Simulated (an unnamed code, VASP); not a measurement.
# GeMoWC in two plane-wave programs

One calculation is typed for both programs; each brings its own data sets and cutoff. How far apart do they land? The cell is invented: As first built, before any earlier steps moved the atoms (in the runner's words): it takes the MoWC2 structure with some of its atoms replaced by other elements, volume scaled by an estimate. It may not be a known or stable phase. The cell is taken from a series of VASP runs on this material, whose earlier steps may have relaxed, scaled or displaced it; both programs get it as it stands.

Program: the unnamed code. Level of theory: plane waves, with VASP 6.6.1 beside it; single point at PBE. Results are calculated unless marked as measured.

**1. Starting point**

The structure is orthorhombic, space group Pmm2 (No. 25). Conventional cell: a = 2.897 Å, b = 2.964 Å, c = 6.372 Å, α = 90.00°, β = 90.00°, γ = 90.00°. W has 2 C at 2.15 Å and 4 Ge at 2.72 Å nearest. Nearest to Mo lie 4 C at 2.21 Å and 2 Ge at 2.68 Å. Ge has 2 Mo at 2.68 Å and 4 W at 2.72 Å and 4 Ge at 2.90 to 2.96 Å nearest. C has 2 W at 2.15 Å and 4 Mo at 2.21 Å nearest. As first built, before any earlier steps moved the atoms (in the runner's words): sites of the MoWC2 structure (space group 25) filled with other elements, volume scaled by an estimate. Farther neighbours are not listed.

As a file:

```xyz
4
Lattice="2.8971 0.0000 0.0000 0.0000 2.9640 0.0000 0.0000 0.0000 6.3718" Properties=species:S:1:pos:R:3 pbc="T T T"
W     1.4486    0.0000    4.7625
Mo    1.4486    1.4820    0.7486
Ge    0.0000    1.4820    3.0041
C     0.0000    0.0000    6.3521
```

**2. VASP: single point, PBE**

A single point gives forces, pressure and levels at one fixed geometry, so differences don't come from the geometry; what else differs is listed under the comparison.

Lines of VASP's logs that name or quote its potential files are left out.

The input, INCAR:

```
SYSTEM = GeMoWC
PREC = Accurate
ENCUT = 520
EDIFF = 1E-06
NELM = 100
ISMEAR = -1
SIGMA = 0.05
LREAL = .FALSE.
ALGO = Normal
GGA = PE
LORBIT = 11
LWAVE = .FALSE.
LCHARG = .TRUE.
ISIF = 2
LELF = .TRUE.
LVHAR = .TRUE.
```

The input, POSCAR:

```
GeMoWC
1.0
    2.8971411168      0.0000000000      0.0000000000
    0.0000000000      2.9640170783      0.0000000000
    0.0000000000      0.0000000000      6.3717863953
W Mo Ge C
1 1 1 1
Direct
    0.5000000000      0.0000000000      0.7474401814
    0.5000000000      0.5000000000      0.1174822037
    0.0000000000      0.5000000000      0.4714679386
    0.0000000000      0.0000000000      0.9969116663
```

The input, KPOINTS:

```
Automatic mesh
0
Gamma
7 7 3
0 0 0
```

Potentials, in the order of the species: W, Mo_sv, Ge_d and C (PBE family, release 64).

Run with:

```sh
$ mpirun -np 2 vasp_std
```

Numbers of over 12 decimals in the logs are rounded to 6 here.

The program printed:

```text
[banner, memory and clock lines left out]
running    2 mpi-ranks, on    1 nodes
 distrk:  each k-point on    2 cores,    1 groups
 distr:  one band on    1 cores,    2 groups

 POSCAR found type information on POSCAR W MoGeC
 POSCAR found :  4 types and       4 ions
 LDA part: xc-table for (Slater+PW92), standard interpolation
 POSCAR, INCAR and KPOINTS ok, starting setup
 FFT: planning ... GRIDC
 FFT: planning ... GRID_SOFT
 FFT: planning ... GRID
 WAVECAR not read
 entering main loop
       N       E                     dE             d eps       ncg     rms          rms(c)
DAV:   1     0.352615001031E+03    0.35262E+03   -0.20508E+04  1856   0.335E+03
DAV:   2    -0.168290207859E+01   -0.35430E+03   -0.34669E+03  1648   0.783E+02
DAV:   3    -0.396031622362E+02   -0.37920E+02   -0.37462E+02  1960   0.157E+02
DAV:   4    -0.410324929233E+02   -0.14293E+01   -0.14238E+01  1736   0.331E+01
DAV:   5    -0.410774249933E+02   -0.44932E-01   -0.44911E-01  2160   0.573E+00    0.342E+01
DAV:   6    -0.371842401226E+02    0.38932E+01   -0.25542E+01  1920   0.240E+01    0.109E+01
DAV:   7    -0.370563985019E+02    0.12784E+00   -0.23661E+00  1968   0.949E+00    0.609E+00
DAV:   8    -0.372344192515E+02   -0.17802E+00   -0.32485E+00  2112   0.668E+00    0.417E+00
DAV:   9    -0.369756996434E+02    0.25872E+00   -0.14816E+00  2136   0.446E+00    0.531E-01
DAV:  10    -0.369701101285E+02    0.55895E-02   -0.44762E-02  1944   0.117E+00    0.264E-01
DAV:  11    -0.369697414815E+02    0.36865E-03   -0.61540E-03  2144   0.446E-01    0.160E-01
DAV:  12    -0.369696730382E+02    0.68443E-04   -0.92433E-04  1896   0.184E-01    0.416E-02
DAV:  13    -0.369696667667E+02    0.62715E-05   -0.77819E-05  1952   0.578E-02    0.178E-02
DAV:  14    -0.369696658764E+02    0.89025E-06   -0.11122E-05  1816   0.176E-02    0.576E-03
DAV:  15    -0.369696655125E+02    0.36389E-06   -0.14132E-06  1232   0.720E-03
   1 F= -.36969666E+02 E0= -.36960150E+02  d E =-.190303E-01
```

Hardware: 2 MPI ranks of Intel Xeon Platinum 8375C at 2.90GHz (Ice Lake), shared host.

Parts of OUTCAR (step 2):

```text
ion  position               nearest neighbor table
   1  0.500  0.000  0.747-   4 2.15   4 2.15   3 2.72   3 2.72   3 2.72   3 2.72   2 2.78   2 2.78

  LATTYP: Found a simple orthorhombic cell.
 ALAT       =     2.8971411168
 B/A-ratio  =     1.0230834325
 C/A-ratio  =     2.1993358758

 Subroutine GETGRP returns: Found  4 space group operations
 (whereof  4 operations were pure point group operations)

The static configuration has the point symmetry C_2v.

 Found     32 irreducible k-points:

   k-points           NKPTS =     32   k-points in BZ     NKDIM =     32   number of bands    NBANDS=     24

   dimension x,y,z NGX =    24 NGY =   24 NGZ =   48
   dimension x,y,z NGXF=    48 NGYF=   48 NGZF=   96

   ENCUT  =  520.0 eV  38.22 Ry    6.18 a.u.   5.39  5.51 11.85*2*pi/ulx,y,z

   NELECT =      38.0000    total number of electrons

 k-points in reciprocal lattice and weights: Automatic mesh
   0.00000000  0.00000000  0.00000000       0.007
   0.14285714  0.00000000  0.00000000       0.014
   0.28571429  0.00000000  0.00000000       0.014
   0.42857143  0.00000000  0.00000000       0.014
   0.00000000  0.14285714  0.00000000       0.014
   0.14285714  0.14285714  0.00000000       0.027
   0.28571429  0.14285714  0.00000000       0.027
   0.42857143  0.14285714  0.00000000       0.027
   0.00000000  0.28571429  0.00000000       0.014
[...]
0.28571429  0.42857143  0.33333333       0.054
   0.42857143  0.42857143  0.33333333       0.054

 average (electrostatic) potential at core
       1 -36.6072       2 -72.6211       3 -70.0296       4 -45.8303

 E-fermi :   9.1571

 k-point     1 :       0.0000    0.0000    0.0000
  band No.  band energies     occupation
    ...
     14       5.4554      2.00000
     15       6.0082      2.00000
     16       6.1368      2.00000
     17       6.3908      2.00000
     18       8.2032      2.00000
     19      10.5672      0.00000
     20      10.6345      0.00000
     21      10.7807      0.00000
     22      11.9170      0.00000
     23      11.9194      0.00000
    ...

 k-point     2 :       0.1429    0.0000    0.0000
  band No.  band energies     occupation
    ...
     15       5.8639      2.00000
     16       6.3480      2.00000
     17       6.8451      2.00000
     18       8.3337      2.00000
     19       9.0976      1.53410
     20      10.2606      0.00000
     21      10.9677      0.00000
     22      11.0182      0.00000
     23      11.5237      0.00000
     24      13.2683      0.00000

 k-point     3 :       0.2857    0.0000    0.0000
  band No.  band energies     occupation
    ...
     15       5.9356      2.00000
     16       6.1060      2.00000
     17       7.2643      2.00000
     18       8.4881      2.00000
     19       8.6197      1.99996
     20       9.8093      0.00000
     21       9.9588      0.00000
     22      10.6781      0.00000
     23      11.6275      0.00000
     24      12.0995      0.00000

  Total       -0.0187252      0.0048653     -0.0122462      0.0000000      0.0000000      0.0000000
  in kB       -0.5483088      0.1424655     -0.3585914      0.0000000      0.0000000      0.0000000
  external PRESSURE =      -0.2548115 kB  Pullay stress =       0.0000000 kB

  energy-cutoff  :      520.00
  volume of cell :       54.72
      direct lattice vectors                 reciprocal lattice vectors
     2.897141117  0.000000000  0.000000000     0.345167860  0.000000000  0.000000000
     0.000000000  2.964017078  0.000000000     0.000000000  0.337379972  0.000000000
     0.000000000  0.000000000  6.371786395     0.000000000  0.000000000  0.156941859

 POSITION                                       TOTAL-FORCE (eV/Angst)
 -----------------------------------------------------------------------------------
      1.44857      0.00000      4.76253         0.000000      0.000000     -0.005443
      1.44857      1.48201      0.74857         0.000000      0.000000      0.008415
      0.00000      1.48201      3.00409         0.000000      0.000000     -0.008684
      0.00000      0.00000      6.35211         0.000000      0.000000      0.005712
 -----------------------------------------------------------------------------------
    total drift:                                0.000000     -0.000000     -0.000715

  FREE ENERGIE OF THE ION-ELECTRON SYSTEM (eV)
  ---------------------------------------------------
  free  energy   TOTEN  =       -36.9696655125 eV

  energy  without entropy=      -36.9506352011  energy(sigma->0) =      -36.96015036

 total charge
# of ion       s       p       d       tot
------------------------------------------
    1        0.608   0.674   4.261   5.543
    2        2.305   6.218   3.999  12.522
    3        1.122   1.249  10.072  12.443
    4        0.869   1.510   0.000   2.380
--------------------------------------------------
tot          4.905   9.651  18.332  32.888

[... 3 further parts left out ...]
```

The run ends at a pressure of -0.03 GPa, with forces up to 0.0087 eV/Å.

**3. The unnamed code: single point, PBE**

The unnamed code runs on its default PAW (the set named soft_2) files.

The same cell, functional, mesh and smearing now go to the unnamed code, which takes its cutoff from its data sets.

The input, input.yaml:

```yaml
crystal:
  lattice:
    - [2.8971411168, 0.0, 0.0]
    - [0.0, 2.9640170783, 0.0]
    - [0.0, 0.0, 6.3717863953]
  atoms:
    - { symbol: W, position: [0.5, 0.0, 0.7474401814] }
    - { symbol: Mo, position: [0.5, 0.5, 0.1174822037] }
    - { symbol: Ge, position: [0.0, 0.5, 0.4714679386] }
    - { symbol: C, position: [0.0, 0.0, 0.9969116663] }
hamiltonian:
  xc: pbe
  pseudopotentials: { kind: paw }
kpoints:
  mp_grid: { grid: [7, 7, 3] }
scf:
  occupations: { method: fermi_dirac, width: 0.05 }
  n_extra_bands: 5
output:
  forces: true
  stress: true
  eigenvalues: true
```

Run with:

```sh
$ dft run input.yaml --threads 2 --pin off --max-ram 4608MiB --backend cpu --events-out ev --progress --plain --runs-dir out
```

The program printed:

```text
scf.n_extra_bands = 5 over 23 filled bands (N_el = 46.0): the run solves 28 bands
Engine: dft, aarch64-unknown-linux-gnu
Pseudopotentials: kind: paw
Pseudopotential: W, paw, valence charge 14, recommended cutoff 420 eV (normal), W.paw
Pseudopotential: Mo, paw, valence charge 14, recommended cutoff 420 eV (normal), Mo.paw
Pseudopotential: Ge, paw, valence charge 14, recommended cutoff 420 eV (normal), Ge.paw
Pseudopotential: C, paw, valence charge 4, recommended cutoff 420 eV (normal), C.paw
Functional definition: PBE
  parameter kappa = 0.804
  parameter beta = 0.066725
  exchange = pbe_x(kappa = kappa, mu = beta*pi^2/3)
  correlation = pbe_c(beta = beta)
Crystal: 4 atoms, lattice volume = 54.716 Å³
Basis set: ecut = 420 eV, 1061 PW (Γ), exchange–correlation on 40×40×90 points (8 copies of the dense FFT grid, shifted against one another)
Bands: 28, of which v1, the nominal top of the filled ones, is band 23 counted from 1 (22 counted from 0)
Symmetry: 4 space group operations
Space group: Pmm2 (ITA 25), of the structure as read, at distance tolerance 3.8e-5 Å
k-points: 32 of 147 (time reversal used)
Non-local potential: W, projectors of the file, l = 0: 3, l = 1: 2, l = 2: 2, l = 3: 1
Non-local potential: Mo, projectors of the file, l = 0: 3, l = 1: 2, l = 2: 2, l = 3: 1
Non-local potential: Ge, projectors of the file, l = 0: 2, l = 1: 2, l = 2: 3, l = 3: 1
Non-local potential: C, projectors of the file, l = 0: 2, l = 1: 2, l = 2: 1
PAW form: soft (Blöchl's): semilocal exchange-correlation on the pseudo side does not see the compensation charge
PAW one-centre angular grid: W, 590 points (default); XC on 64 Gauss nodes
PAW one-centre angular grid: Mo, 590 points (default); XC on 64 Gauss nodes
PAW one-centre angular grid: Ge, 590 points (default); XC on 64 Gauss nodes
PAW one-centre angular grid: C, 110 points (default); XC on 64 Gauss nodes
Initial density: superposition of atomic densities (neutral atoms: chi_scale 0, normalization atom), corrected by the library's trained network
Initial wavefunctions: pseudopotential atomic-orbital guess
Functional: x = pbe(κ = 0.804, μ = 0.219515), c = pbe(β = 0.066725)
SCF iter   1: F=—  HF=-19886.058795 eV  |F-HF|=—  |Δ(HF+E_count)|=         —  Δρ=9.34e-3  dr2=2.94e-2  ethr=1.77e-3  ⟨swp⟩=5.7  Hψ=4002  notcnv=0
preconditioner: auto → Kerker (q_TF=auto, 2.651 Å⁻¹)  [metal: Δε(μ)=0.042 eV  Ē_g=13.475 eV  σ=0.050 eV  W_gap=0.20  n_scr=16 (ndim 8)  ℏωp=27.5 eV  f_vac=0.000  D(μ)=2.36/eV (n_scr^D=16)]
SCF iter   2: F=—  HF=-19886.058419 eV  |F-HF|=—  |Δ(HF+E_count)|=   3.76e-4  Δρ=5.26e-3  dr2=9.41e-3  ethr=6.39e-5  ⟨swp⟩=1.0  Hψ=1152  notcnv=0
SCF iter   3: F=—  HF=-19886.058723 eV  |F-HF|=—  |Δ(HF+E_count)|=   3.04e-4  Δρ=6.62e-4  dr2=1.98e-4  ethr=2.05e-5  ⟨swp⟩=2.3  Hψ=1425  notcnv=0
SCF iter   4: F=—  HF=-19886.058735 eV  |F-HF|=—  |Δ(HF+E_count)|=   1.16e-5  Δρ=2.11e-4  dr2=1.51e-5  ethr=4.31e-7  ⟨swp⟩=2.0  Hψ=1359  notcnv=0
SCF iter   5: F=—  HF=-19886.058774 eV  |F-HF|=—  |Δ(HF+E_count)|=   3.89e-5  Δρ=8.74e-5  dr2=3.33e-6  ethr=3.29e-8  ⟨swp⟩=2.0  Hψ=1332  notcnv=0
SCF iter   6: F=—  HF=-19886.058774 eV  |F-HF|=—  |Δ(HF+E_count)|=   2.23e-7  Δρ=2.04e-5  dr2=2.11e-7  ethr=7.24e-9  ⟨swp⟩=2.8  Hψ=1386  notcnv=0
SCF iter   7: F=-19886.058774 eV  HF=-19886.058774 eV  |F-HF|=1.10e-9  |Δ(HF+E_count)|=   1.73e-8  Δρ=5.22e-6  dr2=1.71e-8  ethr=2.17e-10  ⟨swp⟩=4.5  Hψ=2885  notcnv=0
SCF 1 converged in 7 iterations: F = -19886.058774 eV  dr2 = 1.71e-8
  greatest PAW one-centre occupation: 1.000 electrons in one spin orbital (limit 2), on the W atom at site 0 (counted from 0), in its partial waves of l = 0
SCF converged after 7 iterations
Free energy (F): -19886.058774 eV
Harris-Foulkes:  -19886.058774 eV  (|F-HF|=1.10e-9)
Internal energy: -19886.039884 eV  (E = F + TS)
E sigma→0 (E₀):  -19886.049329 eV
Entropy (-TS):   -0.018890 eV (-4.723 meV/atom)
Fermi energy:    17.744220 eV
--- Per-component energies (eV) ---
  E_band       = -233.457246
  E_kinetic    = 1093.115715
  E_local      = -3653.749435  (includes V_loc(G=0)·N_el)
  E_nonlocal   = 588.776751
  E_hartree    = 1460.212944
  E_xc         = -574.995191
  E_vxc        = -593.410132  (∫ρ·V_xc dr)
  E_paw        = -13882.850357  (= ΣΔE_a)
  E_vpaw       = -588.613226  (= ΣTr[D̂ρ^β])
  E_aug_tail   = 0.000299  (compensation charges beyond the density's cutoff)
  E_ewald      = -4916.550610
  E_smearing   = -0.018890  (= −TS)
  E_closure    = -0.000000  (closes the sum)
  Σ components = -19886.058774   (vs F -19886.058774, Δ=0.00e0)
--- Forces (eV/Å), atoms counted from 1 ---
  atom   1  W      0.00000000     0.00000000     0.03855773
  atom   2  Mo     0.00000000     0.00000000     0.04407265
  atom   3  Ge     0.00000000     0.00000000    -0.06616715
  atom   4  C      0.00000000     0.00000000    -0.01642743
  max |Σ_I F_I| component: 3.58e-5 eV/Å
--- Stress (GPa, compression-positive) ---
        0.209905       0.000000       0.000000
        0.000000       0.342099       0.000000
        0.000000       0.000000       0.169713
  P = ⅓ Tr σ = 0.2406 GPa (2.406 kbar)
--- Band table (eV; the first three rows and the last of 32) ---
  k-point 0: bands = [... 19 lower, 14.7201, 14.9670, 16.7905, 19.1528, 19.2190, 19.3708, 20.5015, 20.5324, ... 1 higher]
  k-point 1: bands = [... 19 lower, 15.0265, 15.0472, 16.6594, 18.6458, 18.7760, 19.2207, 20.5298, 20.7004, ... 1 higher]
  k-point 2: bands = [... 19 lower, 14.5688, 15.2457, 16.9744, 18.4253, 18.4865, 19.3187, 19.8859, 19.9599, ... 1 higher]
  k-point 31: bands = [... 19 lower, 14.6973, 15.3869, 16.7058, 17.7302, 19.3374, 19.6008, 19.9120, 21.1675, ... 1 higher]
```

Elapsed: 2.5 s, on 2 threads of Arm Neoverse V2, shared host; peak memory 0.34 GiB.

The run ends at a pressure of 0.24 GPa, with forces up to 0.066 eV/Å.

**4. Differences**

Known differences besides the potentials themselves: the data sets hold 46 valence electrons in the unnamed code (default PAW (the set named soft_2) files) and 38 in VASP; the cutoff is 420 eV in the unnamed code and 520 eV in VASP; VASP leaves aspherical gradient terms in its spheres out (LASPH is not set), the unnamed code keeps them. Total energies have different zeros and are not compared.

Compared:

```csv
quantity,unnamed code,VASP,difference
pressure (GPa),0.24,-0.03,+0.27
pressure without the unnamed code's Pulay correction (GPa),0.10,-0.03,+0.13
```

At this near-relaxed geometry the largest component of a force difference is 57 meV/Å. The unnamed code's pressure holds a Pulay correction of 0.14 GPa; VASP's holds none.

**5. Further runs**

Further runs change the set-up of one program: the unnamed code's method, potentials or start, or VASP's data sets, cutoff or form of LDA. The table gives the unnamed code less VASP for each quantity, since a change that brings one quantity closer may part another.

```csv
run,r.m.s. force difference (meV/Å),pressure (GPa)
as above,24,0.27
The unnamed code's larger PAW set (cutoff 880 eV),25,0.34
norm-conserving potentials (cutoff 1116 eV),24,0.37
```

Wall times of the further runs, in the table's order: the unnamed code 17 s and the unnamed code 17 s, on 2 threads of Arm Neoverse V2, shared host.

**6. Results**

```
r.m.s. force difference (single point, PBE) : 24 meV/Å
```

What this shows: The r.m.s. force difference is 24 meV/Å (single point, PBE), beyond the 12 meV/Å picked in this series as the mark of a large difference. Single point, PBE, the unnamed code's larger PAW set (cutoff 880 eV): the difference in pressure goes from 0.27 to 0.34 GPa. Single point, PBE, norm-conserving potentials (cutoff 1116 eV): the difference in pressure goes from 0.27 to 0.37 GPa. Such differences can come from data sets, numerical settings and the points named under the comparisons, not from the functional's error against experiment.

[Lines on the potential files, build, host, timing and source positions are cut from VASP's logs without a mark.]

[Logs are printed without paths, hosts, clocks, repeated set-up lines and the standing remarks that a program may print on its own settings, such as how far it seeks lower states.]

[Hosts, paths, dates, database ids (printed as entryN), source tags and the programs' standing remarks are cut or masked in the printed files.]
